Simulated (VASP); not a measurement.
# CaAs2Pd2 (I4/mmm) in VASP: single point with PBEsol

Aim: the single point of CaAs2Pd2 with PBEsol.

Everything below comes from runs of VASP 6.6.1. Logs are shortened: lines on timing, memory, paths and dates and some standing lists are left out, and cuts for length are marked.

**1. The cell of the first run**

The structure is tetragonal, space group I4/mmm (No. 139). The conventional cell has a = 4.278 Å, b = 4.278 Å, c = 10.126 Å, α = 90.00°, β = 90.00°, γ = 90.00°. Within 4.3 Å of Ca (site symmetry 4/mmm) lie 10 As at 3.26 to 3.84 Å and 8 Pd at 3.31 Å and 4 Ca at 4.28 Å. As (site symmetry 4mm) has 1 As at 2.45 Å and 4 Pd at 2.51 Å and 4 Ca at 3.26 Å within 3.3 Å. Pd (site symmetry -4m2) has 4 As at 2.51 Å and 4 Pd at 3.02 Å and 4 Ca at 3.31 Å within 3.4 Å.

**2. Single point, PBEsol**

POSCAR reads:

```
CaAs2Pd2
1.0
   -2.1389211545      2.1389211545      5.0631649162
    2.1389211545     -2.1389211545      5.0631649162
    2.1389211545      2.1389211545     -5.0631649162
Ca As Pd
1 2 2
Direct
    0.0000000000      0.0000000000      0.0000000000
    0.3788773751      0.3788773751      0.0000000000
    0.6211226249      0.6211226249      0.0000000000
    0.7500000000      0.2500000000      0.5000000000
    0.2500000000      0.7500000000      0.5000000000
```

INCAR.step1 reads:

```
PREC = Accurate
ENCUT = 520
EDIFF = 1E-6
ISMEAR = 0
SIGMA = 0.1
LREAL = F
LASPH = T
NELM = 100
ALGO = Fast
ISIF = 2
LWAVE = F
LCHARG = T
LMAXMIX = 4
GGA = PS
NBANDS = 28
```

KPOINTS.step1 reads:

```
Automatic mesh
0
Gamma
  12 12 12
```

INCAR.step2 reads:

```
PREC = Accurate
ENCUT = 520
EDIFF = 1E-6
ISMEAR = -5
SIGMA = 0.1
LREAL = F
LASPH = T
NELM = 100
ALGO = Fast
ISIF = 2
LWAVE = F
LCHARG = F
LMAXMIX = 4
GGA = PS
LORBIT = 11
NEDOS = 2001
ICHARG = 11
```

KPOINTS.step2 reads:

```
Automatic mesh
0
Gamma
  18 18 18
```

Potentials or basis: VASP PAW PBE potentials, release 64 (Ca_sv, As, Pd).

Command:

```
> cat potpaw_PBE.64/Ca_sv/POTCAR potpaw_PBE.64/As/POTCAR potpaw_PBE.64/Pd/POTCAR > POTCAR
> cp INCAR.step1 INCAR
> cp KPOINTS.step1 KPOINTS
> mpirun -np 1 vasp_std > vasp.out
> cp INCAR.step2 INCAR
> cp KPOINTS.step2 KPOINTS
> mpirun -np 1 vasp_std > vasp.out
```

OUTCAR:

```text
PREC = Accurate
   ENCUT = 520
   EDIFF = 1E-6
   ISMEAR = -5
   LREAL = F
   LASPH = T
   NELM = 100
   ISIF = 2
   GGA = PS
   LORBIT = 11
   ICHARG = 11

 ion  position               nearest neighbor table
   1  0.000  0.000  0.000-
   2  0.379  0.379  0.000-   3 2.45   4 2.51   5 2.51   5 2.51   4 2.51
   3  0.621  0.621  0.000-   2 2.45   4 2.51   5 2.51   4 2.51   5 2.51
   4  0.750  0.250  0.500-   3 2.51   2 2.51   2 2.51   3 2.51   5 3.02   5 3.02   5 3.02   5 3.02

   5  0.250  0.750  0.500-   3 2.51   2 2.51   2 2.51   3 2.51   4 3.02   4 3.02   4 3.02   4 3.02

  LATTYP: Found a body centered tetragonal cell.
 ALAT       =     4.2778423090
 C/A-ratio  =     2.3671582777

  Lattice vectors:

 A1 = (  -2.1389211545,   2.1389211545,   5.0631649162)
 A2 = (   2.1389211545,  -2.1389211545,   5.0631649162)
 A3 = (   2.1389211545,   2.1389211545,  -5.0631649162)

Analysis of symmetry for initial positions (statically):
=====================================================================
 Subroutine PRICEL returns:
 Original cell was already a primitive cell.

 Routine SETGRP: Setting up the symmetry group for a
 body centered tetragonal supercell.

 Subroutine GETGRP returns: Found 16 space group operations
 (whereof 16 operations were pure point group operations)
 out of a pool of 16 trial point group operations.

The static configuration has the point symmetry D_4h.

Analysis of symmetry for dynamics (positions and initial velocities):
=====================================================================
 Subroutine PRICEL returns:
 Original cell was already a primitive cell.

 Routine SETGRP: Setting up the symmetry group for a
 body centered tetragonal supercell.

 Subroutine GETGRP returns: Found 16 space group operations
 (whereof 16 operations were pure point group operations)
 out of a pool of 16 trial point group operations.

The dynamic configuration has the point symmetry D_4h.

 Subroutine INISYM returns: Found 16 space group operations
 (whereof 16 operations are pure point group operations),
 and found     1 'primitive' translations

----------------------------------------------------------------------------------------

                                     Primitive cell

  volume of cell :      92.6556

  direct lattice vectors                    reciprocal lattice vectors
    -2.138921155  2.138921155  5.063164916     0.000000000  0.233762707  0.098752462
     2.138921155 -2.138921155  5.063164916     0.233762707  0.000000000  0.098752462
     2.138921155  2.138921155 -5.063164916     0.233762707  0.233762707  0.000000000

  length of vectors
     5.897932382  5.897932382  5.897932382     0.253765743  0.253765743  0.330590391

  position of ions in fractional coordinates (direct lattice)
     0.000000000  0.000000000  0.000000000
     0.378877375  0.378877375  0.000000000
     0.621122625  0.621122625  0.000000000
     0.750000000  0.250000000  0.500000000
     0.250000000  0.750000000  0.500000000

  ion indices of the primitive-cell ions
   primitive index   ion index
                 1           1
                 2           2
                 3           3
                 4           4
                 5           5

----------------------------------------------------------------------------------------

 KPOINTS: Automatic mesh

Automatic generation of k-mesh.
 Grid dimensions read from file:
 generate k-points for:   18   18   18

 Generating k-lattice:

  Cartesian coordinates                     Fractional coordinates (reciprocal lattice)
     0.000000000  0.012986817  0.005486248     0.055555556  0.000000000  0.000000000
     0.012986817  0.000000000  0.005486248     0.000000000  0.055555556  0.000000000
     0.012986817  0.012986817  0.000000000     0.000000000  0.000000000  0.055555556

  Length of vectors
     0.014098097  0.014098097  0.018366133

  Shift w.r.t. Gamma in fractional coordinates (k-lattice)
     0.000000000  0.000000000  0.000000000

 TETIRR: Found   7414 inequivalent tetrahedra from    34992

 Subroutine IBZKPT returns following result:
 ===========================================

 Found    480 irreducible k-points:

 Following reciprocal coordinates:
            Coordinates               Weight
  0.000000  0.000000  0.000000      1.000000
  0.055556  0.000000 -0.000000      8.000000
  0.111111  0.000000 -0.000000      8.000000
  0.166667  0.000000  0.000000      8.000000
  0.222222  0.000000  0.000000      8.000000
  0.277778  0.000000  0.000000      8.000000
[... 16 lines left out ...]
 -0.277778  0.055556  0.000000     16.000000
 -0.222222  0.055556  0.000000     16.000000
 [... further k-points ...]
   k-points           NKPTS =    480   k-points in BZ     NKDIM =    480   number of bands    NBANDS=     24
   number of dos      NEDOS =   2001   number of ions     NIONS =      5
   total plane-waves  NPLWV = 110592
   dimension x,y,z NGX =    48 NGY =   48 NGZ =   48
   dimension x,y,z NGXF=    96 NGYF=   96 NGZF=   96
   ions per type =               1   2   2
   NGX,Y,Z   is equivalent  to a cutoff of  13.53, 13.53, 13.53 a.u.
   NGXF,Y,Z  is equivalent  to a cutoff of  27.06, 27.06, 27.06 a.u.
 SYSTEM =  unknown system
   PREC   = accura    normal or accurate (medium, high low for compatibility)
   ISTART =      0    job   : 0-new  1-cont  2-samecut
   ICHARG =     11    charge: 1-file 2-atom 10-const
   ISPIN  =      1    spin polarized calculation?
   LNONCOLLINEAR =      F non collinear calculations
   LSORBIT =      F    spin-orbit coupling
   LASPH  =      T    aspherical Exc in radial PAW
   ENCUT  =  520.0 eV  38.22 Ry    6.18 a.u.  10.97 10.97 10.97*2*pi/ulx,y,z
   NELM   =    100;   NELMIN=  2; NELMDL=  0     # of ELM steps
   EDIFF  = 0.1E-05   stopping-criterion for ELM
   LREAL  =      F    real-space projection
[... 7 lines left out ...]
   TEBEG  =    0.0;   TEEND  =   0.0 temperature during run
   PSTRESS=    0.0 pullay stress
   NELECT =      40.0000    total number of electrons
   NUPDOWN=      -1.0000    fix difference up-down
   EMIN   =  10.00;   EMAX   =-10.00  energy-range for DOS
   EFERMI =   0.00;   METHOD = LEGACY
   ISMEAR =    -5;   SIGMA  =   0.10  broadening in eV -4-tet -1-fermi 0-gaus
   EFERMI_NEDOS =   21; number of points for ismear=-14 and -15
   IALGO  =     68    algorithm
   IMIX   =      4    mixing-type and parameters
     AMIX     =   0.40;   BMIX     =  1.00
     AMIX_MAG =   1.60;   BMIX_MAG =  1.00
  volume/ion in A,a.u.               =      18.53       125.05
  Fermi-wavevector in a.u.,A,eV,Ry     =   1.237288  2.338136 20.828923  1.530883
  Thomas-Fermi vector in A             =   2.371862
   LORBIT       =     11    0 simple, 1 ext, 2 COOP (PROOUT), +10 PAW based schemes
   GGA     = PS    functional components
   LHFCALC =     F    Hartree Fock is set to
   AEXX    =    0.0000 exact exchange contribution
   IVDW    =     0    specifies the selected vdW correction
   LEPSILON=     F    determine dielectric tensor
   LRPA    =     F    only Hartree local field effects (RPA)
 non-spin polarized calculation
 RMM-DIIS sequential band-by-band and
 Fermi weights with tetrahedron method with Bloechl corrections
  energy-cutoff  :      520.00
  volume of cell :       92.66
 maximum number of plane-waves:      2528
 NGX is ok and might be reduce to    48

 number of electron      40.0000005 magnetization

 Free energy of the ion-electron system (eV)
  ---------------------------------------------------
  ext. energy  EPLUGINS =         0.00000000
  ---------------------------------------------------
  free energy    TOTEN  =       -28.09558847 eV

  energy without entropy =      -28.09558847  energy(sigma->0) =      -28.09558847

 E-fermi :   7.1210     XC(G=0): -11.2049

 val. band max:        7.1192687382   @ k =  -0.3333   0.5000   0.1667
 cond. band min:       7.0700610878   @ k =  -0.3889   0.3889   0.3333
 fundamental gap:     -0.0492076504
 Fermi energy:         7.1210164256

 k-point     1 :       0.0000    0.0000    0.0000
  band No.  band energies     occupation
      1     -33.7896      2.00000
      2     -14.9006      2.00000
      3     -14.9006      2.00000
      4     -14.8839      2.00000
      5      -6.2459      2.00000
      6      -3.4839      2.00000
[... 16 lines left out ...]
     23       8.7274      0.00000
     24      10.5052      0.00000

 k-point     2 :       0.0556    0.0000   -0.0000
  band No.  band energies     occupation
      1     -33.7895      2.00000
      2     -14.9021      2.00000
      3     -14.9005      2.00000
      4     -14.8838      2.00000
      5      -6.2294      2.00000
      6      -3.4901      2.00000
[... 16 lines left out ...]
     23       8.8373      0.00000
     24      10.5577      0.00000

 k-point     3 :       0.1111    0.0000   -0.0000
  band No.  band energies     occupation
      1     -33.7894      2.00000
      2     -14.9062      2.00000
      3     -14.9000      2.00000
      4     -14.8837      2.00000
      5      -6.1811      2.00000
      6      -3.5080      2.00000
[... 16 lines left out ...]
     23       9.1557      0.00000
     24      10.7187      0.00000

 k-point     4 :       0.1667    0.0000    0.0000
  band No.  band energies     occupation
      1     -33.7891      2.00000
      2     -14.9126      2.00000
      3     -14.8993      2.00000
      4     -14.8834      2.00000
      5      -6.1051      2.00000
      6      -3.5365      2.00000
[... 16 lines left out ...]
     23       9.5749      0.00000
     24      10.6243      0.00000

 k-point     5 :       0.2222    0.0000    0.0000
  band No.  band energies     occupation
      1     -33.7888      2.00000
      2     -14.9203      2.00000
      3     -14.8983      2.00000
      4     -14.8830      2.00000
      5      -6.0080      2.00000
      6      -3.5734      2.00000
[... 16 lines left out ...]
     23       9.9322      0.00000
     24      10.4040      0.00000

 k-point     6 :       0.2778    0.0000    0.0000
  band No.  band energies     occupation
      1     -33.7885      2.00000
      2     -14.9285      2.00000
      3     -14.8974      2.00000
      4     -14.8826      2.00000
      5      -5.8994      2.00000
      6      -3.6160      2.00000
[... 16 lines left out ...]
     23      10.0084      0.00000
     24      10.1910      0.00000
[... 379 lines left out ...]
 k-point    21 :      -0.3889    0.0556   -0.0000
  band No.  band energies     occupation
      1     -33.7880      2.00000
      2     -14.9420      2.00000
      3     -14.8970      2.00000
      4     -14.8815      2.00000
      5      -5.7079      2.00000
      6      -3.6608      2.00000
[... 16 lines left out ...]
     23       9.7836      0.00000
     24      10.0487      0.00000

 k-point    22 :      -0.3333    0.0556   -0.0000
  band No.  band energies     occupation
      1     -33.7882      2.00000
      2     -14.9358      2.00000
      3     -14.8977      2.00000
      4     -14.8818      2.00000
      5      -5.8029      2.00000
      6      -3.6144      2.00000
[... 16 lines left out ...]
     23       9.8796      0.00000
     24      10.1341      0.00000

 k-point    23 :      -0.2778    0.0556    0.0000
  band No.  band energies     occupation
      1     -33.7885      2.00000
      2     -14.9283      2.00000
      3     -14.8987      2.00000
      4     -14.8822      2.00000
      5      -5.9097      2.00000
      6      -3.5692      2.00000
[... 16 lines left out ...]
     23      10.1077      0.00000
     24      10.2448      0.00000

 k-point    24 :      -0.2222    0.0556    0.0000
  band No.  band energies     occupation
      1     -33.7888      2.00000
      2     -14.9201      2.00000
      3     -14.8997      2.00000
      4     -14.8826      2.00000
      5      -6.0148      2.00000
      6      -3.5305      2.00000
[... 16 lines left out ...]
     23       9.9499      0.00000
     24      10.4226      0.00000

 [... further k-points ...]

------------------------ aborting loop because EDIFF is reached ----------------------------------------

  FORCE on cell =-STRESS in cart. coord.  units (eV):
  Direction    XX          YY          ZZ          XY          YZ          ZX
  --------------------------------------------------------------------------------------
  -------------------------------------------------------------------------------------
  Total        0.1494157      0.1494157      0.2046246      0.0000000      0.0000000      0.0000000
  in kB        2.5836595      2.5836595      3.5383180      0.0000000      0.0000000      0.0000000
  external PRESSURE =       2.9018790 kB  Pullay stress =       0.0000000 kB

 VOLUME and BASIS-vectors are now :
 -----------------------------------------------------------------------------
  energy-cutoff  :      520.00
  volume of cell :       92.66
      direct lattice vectors                 reciprocal lattice vectors
    -2.138921155  2.138921155  5.063164916     0.000000000  0.233762707  0.098752462
     2.138921155 -2.138921155  5.063164916     0.233762707  0.000000000  0.098752462
     2.138921155  2.138921155 -5.063164916     0.233762707  0.233762707  0.000000000

 POSITION                                       TOTAL-FORCE (eV/Angst)
 -----------------------------------------------------------------------------------
      0.00000      0.00000      0.00000         0.000000      0.000000     -0.000000
      0.00000      0.00000      3.83664        -0.000000     -0.000000     -0.024795
      0.00000      0.00000      6.28969         0.000000      0.000000      0.024795
      0.00000      2.13892      2.53158         0.000000      0.000000     -0.000000
      2.13892      0.00000      2.53158         0.000000      0.000000     -0.000000
 -----------------------------------------------------------------------------------
    total drift:                                0.000000     -0.000000      0.000000

  FREE ENERGIE OF THE ION-ELECTRON SYSTEM (eV)
  ---------------------------------------------------
  free  energy   TOTEN  =       -28.0955884714 eV

  energy  without entropy=      -28.0955884714  energy(sigma->0) =      -28.09558847

 total charge

# of ion       s       p       d       tot
------------------------------------------
    1        2.027   5.839   0.260   8.127
    2        1.214   1.476   0.087   2.777
    3        1.214   1.476   0.087   2.777
    4        0.455   0.528   8.639   9.622
    5        0.455   0.528   8.639   9.622
--------------------------------------------------
tot          5.366   9.848  17.712  32.925
```

Wall time 73 min (1 thread of Intel Xeon 8259CL, shared host); peak memory 1.2 GiB.

What came out:

```yaml
Valence_electrons_inside_the_program's_atomic_spheres: Ca 8.13; As 2.78; Pd 9.62
```

Caveat: the PAW data sets were made with another functional, which shifts forces and pressure a little.
